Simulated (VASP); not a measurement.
# CdIn3 (Fm-3m) in VASP: single point with r2SCAN

Aim: the single point of CdIn3 with r2SCAN.

Program: VASP 6.6.1. These are calculated values, not measurements. Logs are shortened: lines on timing, memory, paths and dates and some standing lists are left out, and cuts for length are marked.

### Step 1. The cell of the first run

The structure is cubic, space group Fm-3m (No. 225). Conventional cell: a = 7.451 Å, b = 7.451 Å, c = 7.451 Å, α = 90.00°, β = 90.00°, γ = 90.00°. In (site symmetry m-3m) has 8 In at 3.23 Å and 6 Cd at 3.73 Å within 4.2 Å. In (site symmetry -43m) has 10 In at 3.23 to 3.73 Å and 4 Cd at 3.23 Å within 4.2 Å. Within 4.2 Å of Cd (site symmetry m-3m) lie 14 In at 3.23 to 3.73 Å.

### Step 2. Single point, r2SCAN

Input file POSCAR:

```
CdIn3
1.0
    0.0000000000      3.7255419700      3.7255419700
    3.7255419700      0.0000000000      3.7255419700
    3.7255419700      3.7255419700      0.0000000000
In Cd
3 1
Direct
    0.5000000000      0.5000000000      0.5000000000
    0.7500000000      0.7500000000      0.7500000000
    0.2500000000      0.2500000000      0.2500000000
    0.0000000000      0.0000000000      0.0000000000
```

Input file INCAR.step1:

```
PREC = Accurate ; ENCUT = 520
ISMEAR = -1 ; SIGMA = 0.1
LREAL = F ; LASPH = T
NELM = 60 ; NBANDS = 34
GGA = PE ; ALGO = Normal
EDIFF = 1E-4 ; LWAVE = T
LCHARG = F
```

Input file INCAR.step2:

```
PREC = Accurate ; ENCUT = 520
EDIFF = 1E-7 ; ISMEAR = -1
SIGMA = 0.1 ; LREAL = F
LASPH = T ; NELM = 60
ALGO = Normal ; ISIF = 2
LWAVE = F ; LCHARG = F
METAGGA = R2SCAN ; LMIXTAU = T
NBANDS = 34 ; ISTART = 1
```

Input file KPOINTS:

```
regular mesh
0
Gamma
  7 7 7
```

Potentials or basis: VASP PAW PBE potentials, release 64 (In_d, Cd).

On the command line:

```bash
cat potpaw_PBE.64/In_d/POTCAR potpaw_PBE.64/Cd/POTCAR > POTCAR
cp INCAR.step1 INCAR
mpirun -np 1 vasp_std > vasp.out
cp INCAR.step2 INCAR
mpirun -np 1 vasp_std > vasp.out
```

OUTCAR:

```text
PREC = Accurate
   ENCUT = 520
   EDIFF = 1E-7
   ISMEAR = -1
   LREAL = F
   LASPH = T
   NELM = 60
   ISIF = 2
   METAGGA = R2SCAN
   ISTART = 1

 ion  position               nearest neighbor table
   1  0.500  0.500  0.500-   3 3.23   3 3.23   3 3.23   2 3.23   3 3.23   2 3.23   2 3.23   2 3.23
                             4 3.73   4 3.73   4 3.73   4 3.73   4 3.73   4 3.73
   2  0.750  0.750  0.750-   1 3.23   1 3.23   1 3.23   1 3.23   4 3.23   4 3.23   4 3.23   4 3.23
                             3 3.73   3 3.73   3 3.73   3 3.73   3 3.73   3 3.73
   3  0.250  0.250  0.250-   4 3.23   4 3.23   4 3.23   1 3.23   4 3.23   1 3.23   1 3.23   1 3.23
                             2 3.73   2 3.73   2 3.73   2 3.73   2 3.73   2 3.73
   4  0.000  0.000  0.000-   2 3.23   2 3.23   2 3.23   2 3.23   3 3.23   3 3.23   3 3.23   3 3.23
                             1 3.73   1 3.73   1 3.73   1 3.73   1 3.73   1 3.73

  LATTYP: Found a face centered cubic cell.
 ALAT       =     7.4510839400

  Lattice vectors:

 A1 = (   0.0000000000,   3.7255419700,   3.7255419700)
 A2 = (   3.7255419700,   0.0000000000,   3.7255419700)
 A3 = (   3.7255419700,   3.7255419700,   0.0000000000)

Analysis of symmetry for initial positions (statically):
=====================================================================
 Subroutine PRICEL returns:
 Original cell was already a primitive cell.

 Routine SETGRP: Setting up the symmetry group for a
 face centered cubic supercell.

 Subroutine GETGRP returns: Found 48 space group operations
 (whereof 48 operations were pure point group operations)
 out of a pool of 48 trial point group operations.

The static configuration has the point symmetry O_h .

Analysis of symmetry for dynamics (positions and initial velocities):
=====================================================================
 Subroutine PRICEL returns:
 Original cell was already a primitive cell.

 Routine SETGRP: Setting up the symmetry group for a
 face centered cubic supercell.

 Subroutine GETGRP returns: Found 48 space group operations
 (whereof 48 operations were pure point group operations)
 out of a pool of 48 trial point group operations.

The dynamic configuration has the point symmetry O_h .

 Subroutine INISYM returns: Found 48 space group operations
 (whereof 48 operations are pure point group operations),
 and found     1 'primitive' translations

----------------------------------------------------------------------------------------

                                     Primitive cell

  volume of cell :     103.4185

  direct lattice vectors                    reciprocal lattice vectors
     0.000000000  3.725541970  3.725541970    -0.134208661  0.134208661  0.134208661
     3.725541970  0.000000000  3.725541970     0.134208661 -0.134208661  0.134208661
     3.725541970  3.725541970  0.000000000     0.134208661  0.134208661 -0.134208661

  length of vectors
     5.268711981  5.268711981  5.268711981     0.232456220  0.232456220  0.232456220

  position of ions in fractional coordinates (direct lattice)
     0.500000000  0.500000000  0.500000000
     0.750000000  0.750000000  0.750000000
     0.250000000  0.250000000  0.250000000
     0.000000000  0.000000000  0.000000000

  ion indices of the primitive-cell ions
   primitive index   ion index
                 1           1
                 2           2
                 3           3
                 4           4

----------------------------------------------------------------------------------------

 KPOINTS: regular mesh

Automatic generation of k-mesh.
 Grid dimensions read from file:
 generate k-points for:    7    7    7

 Generating k-lattice:

  Cartesian coordinates                     Fractional coordinates (reciprocal lattice)
    -0.019172666  0.019172666  0.019172666     0.142857143  0.000000000  0.000000000
     0.019172666 -0.019172666  0.019172666     0.000000000  0.142857143  0.000000000
     0.019172666  0.019172666 -0.019172666     0.000000000  0.000000000  0.142857143

  Length of vectors
     0.033208031  0.033208031  0.033208031

  Shift w.r.t. Gamma in fractional coordinates (k-lattice)
     0.000000000  0.000000000  0.000000000

 Subroutine IBZKPT returns following result:
 ===========================================

 Found     20 irreducible k-points:

 Following reciprocal coordinates:
            Coordinates               Weight
  0.000000  0.000000  0.000000      1.000000
  0.142857  0.000000  0.000000      8.000000
  0.285714  0.000000  0.000000      8.000000
  0.428571  0.000000  0.000000      8.000000
  0.142857  0.142857  0.000000      6.000000
  0.285714  0.142857  0.000000     24.000000
[... 12 lines left out ...]
 -0.428571  0.428571  0.142857     24.000000
 -0.285714  0.428571  0.142857     24.000000
   k-points           NKPTS =     20   k-points in BZ     NKDIM =     20   number of bands    NBANDS=     34
   number of dos      NEDOS =    301   number of ions     NIONS =      4
   total plane-waves  NPLWV =  64000
   dimension x,y,z NGX =    40 NGY =   40 NGZ =   40
   dimension x,y,z NGXF=    80 NGYF=   80 NGZF=   80
   ions per type =               3   1
   NGX,Y,Z   is equivalent  to a cutoff of  12.62, 12.62, 12.62 a.u.
   NGXF,Y,Z  is equivalent  to a cutoff of  25.24, 25.24, 25.24 a.u.
 SYSTEM =  unknown system
   PREC   = accura    normal or accurate (medium, high low for compatibility)
   ISTART =      1    job   : 0-new  1-cont  2-samecut
   ICHARG =      0    charge: 1-file 2-atom 10-const
   ISPIN  =      1    spin polarized calculation?
   LNONCOLLINEAR =      F non collinear calculations
   LSORBIT =      F    spin-orbit coupling
   LASPH  =      T    aspherical Exc in radial PAW
   ENCUT  =  520.0 eV  38.22 Ry    6.18 a.u.   9.80  9.80  9.80*2*pi/ulx,y,z
   NELM   =     60;   NELMIN=  2; NELMDL=  0     # of ELM steps
   EDIFF  = 0.1E-06   stopping-criterion for ELM
   LREAL  =      F    real-space projection
   EDIFFG = 0.1E-05   stopping-criterion for IOM
   NSW    =      0    number of steps for IOM
   IBRION =     -1    ionic relax: 0-MD 1-quasi-New 2-CG
   NFREE  =      0    steps in history (QN), initial steepest desc. (CG)
   ISIF   =      2    stress and relaxation
   ISYM   =      2    0-nonsym 1-usesym 2-fastsym
   POTIM  = 0.5000    time-step for ionic-motion
   TEBEG  =    0.0;   TEEND  =   0.0 temperature during run
   PSTRESS=    0.0 pullay stress
   NELECT =      51.0000    total number of electrons
   NUPDOWN=      -1.0000    fix difference up-down
   EMIN   =  10.00;   EMAX   =-10.00  energy-range for DOS
   EFERMI =   0.00;   METHOD = LEGACY
   ISMEAR =    -1;   SIGMA  =   0.10  broadening in eV -4-tet -1-fermi 0-gaus
   EFERMI_NEDOS =   21; number of points for ismear=-14 and -15
   IALGO  =     38    algorithm
   IMIX   =      4    mixing-type and parameters
     AMIX     =   0.40;   BMIX     =  1.00
     AMIX_MAG =   1.60;   BMIX_MAG =  1.00
  volume/ion in A,a.u.               =      25.85       174.48
  Fermi-wavevector in a.u.,A,eV,Ry     =   1.293398  2.444167 22.760883  1.672878
  Thomas-Fermi vector in A             =   2.425046
   LORBIT       =      0    0 simple, 1 ext, 2 COOP (PROOUT), +10 PAW based schemes
   METAGGA = R2SCAN    functional components
   LHFCALC =     F    Hartree Fock is set to
   AEXX    =    0.0000 exact exchange contribution
   IVDW    =     0    specifies the selected vdW correction
   LEPSILON=     F    determine dielectric tensor
   LRPA    =     F    only Hartree local field effects (RPA)
 non-spin polarized calculation
  energy-cutoff  :      520.00
  volume of cell :      103.42
 maximum number of plane-waves:      2810
   NGX = 19   NGY = 19   NGZ = 19

 number of electron      51.0000008 magnetization

 Free energy of the ion-electron system (eV)
  ---------------------------------------------------
  ext. energy  EPLUGINS =         0.00000000
  ---------------------------------------------------
  free energy    TOTEN  =       -87.62385866 eV

  energy without entropy =      -87.54971160  energy(sigma->0) =      -87.58678513

 E-fermi :   6.0418     XC(G=0): -11.0551

 val. band max:        5.9829496544   @ k =  -0.2857   0.1429   0.0000
 cond. band min:       6.0669476261   @ k =  -0.4286   0.2857   0.1429
 fundamental gap:      0.0839979718
 Fermi energy:         6.0417740198

 k-point     1 :       0.0000    0.0000    0.0000
  band No.  band energies     occupation
      1      -9.1567      2.00000
      2      -9.1567      2.00000
      3      -9.1088      2.00000
      4      -9.1088      2.00000
      5      -9.1088      2.00000
      6      -9.0270      2.00000
[... 26 lines left out ...]
     33       8.7025      0.00000
     34      12.2359      0.00000

 k-point     2 :       0.1429    0.0000    0.0000
  band No.  band energies     occupation
      1      -9.1419      2.00000
      2      -9.1419      2.00000
      3      -9.1284      2.00000
      4      -9.1229      2.00000
      5      -9.1228      2.00000
      6      -9.0137      2.00000
[... 26 lines left out ...]
     33      10.4645      0.00000
     34      12.9714      0.00000

 k-point     3 :       0.2857    0.0000    0.0000
  band No.  band energies     occupation
      1      -9.1488      2.00000
      2      -9.1488      2.00000
      3      -9.1400      2.00000
      4      -9.0994      2.00000
      5      -9.0994      2.00000
      6      -8.9910      2.00000
[... 26 lines left out ...]
     33      12.9199      0.00000
     34      14.3273      0.00000
[... 556 lines left out ...]
 k-point    19 :      -0.4286    0.4286    0.1429
  band No.  band energies     occupation
      1      -9.1728      2.00000
      2      -9.1708      2.00000
      3      -9.1191      2.00000
      4      -9.0998      2.00000
      5      -9.0351      2.00000
      6      -8.9965      2.00000
[... 26 lines left out ...]
     33      12.7274      0.00000
     34      14.0565      0.00000

 k-point    20 :      -0.2857    0.4286    0.1429
  band No.  band energies     occupation
      1      -9.1706      2.00000
      2      -9.1502      2.00000
      3      -9.1438      2.00000
      4      -9.0788      2.00000
      5      -9.0358      2.00000
      6      -8.9949      2.00000
[... 26 lines left out ...]
     33      13.2401      0.00000
     34      14.4096      0.00000

------------------------ aborting loop because EDIFF is reached ----------------------------------------

  FORCE on cell =-STRESS in cart. coord.  units (eV):
  Direction    XX          YY          ZZ          XY          YZ          ZX
  --------------------------------------------------------------------------------------
  -------------------------------------------------------------------------------------
  Total       -0.0279814     -0.0279814     -0.0279814      0.0000000      0.0000000      0.0000000
  in kB       -0.4334931     -0.4334931     -0.4334931      0.0000000      0.0000000      0.0000000
  external PRESSURE =      -0.4334931 kB  Pullay stress =       0.0000000 kB

 VOLUME and BASIS-vectors are now :
 -----------------------------------------------------------------------------
  energy-cutoff  :      520.00
  volume of cell :      103.42
      direct lattice vectors                 reciprocal lattice vectors
     0.000000000  3.725541970  3.725541970    -0.134208661  0.134208661  0.134208661
     3.725541970  0.000000000  3.725541970     0.134208661 -0.134208661  0.134208661
     3.725541970  3.725541970  0.000000000     0.134208661  0.134208661 -0.134208661

 POSITION                                       TOTAL-FORCE (eV/Angst)
 -----------------------------------------------------------------------------------
      3.72554      3.72554      3.72554        -0.000000     -0.000000     -0.000000
      5.58831      5.58831      5.58831         0.000000      0.000000      0.000000
      1.86277      1.86277      1.86277        -0.000000     -0.000000     -0.000000
      0.00000      0.00000      0.00000        -0.000000     -0.000000     -0.000000
 -----------------------------------------------------------------------------------
    total drift:                               -0.000000     -0.000000      0.000000

  FREE ENERGIE OF THE ION-ELECTRON SYSTEM (eV)
  ---------------------------------------------------
  free  energy   TOTEN  =       -87.6238586600 eV

  energy  without entropy=      -87.5497115957  energy(sigma->0) =      -87.58678513
```

It took 4.2 min on 1 thread of Intel Xeon Platinum 8488C (Sapphire Rapids), shared host; peak memory 0.28 GiB.

What came out:

```
Free energy            : -87.6239 eV
Pressure               : 0.0 GPa
Band gap on the k mesh : zero (an odd number of electrons rules out a gap without spin polarisation)
```

Caveat: the PAW data sets were made with another functional, which shifts forces and pressure a little; spin-orbit coupling is left out, which moves the levels of the heavy elements.
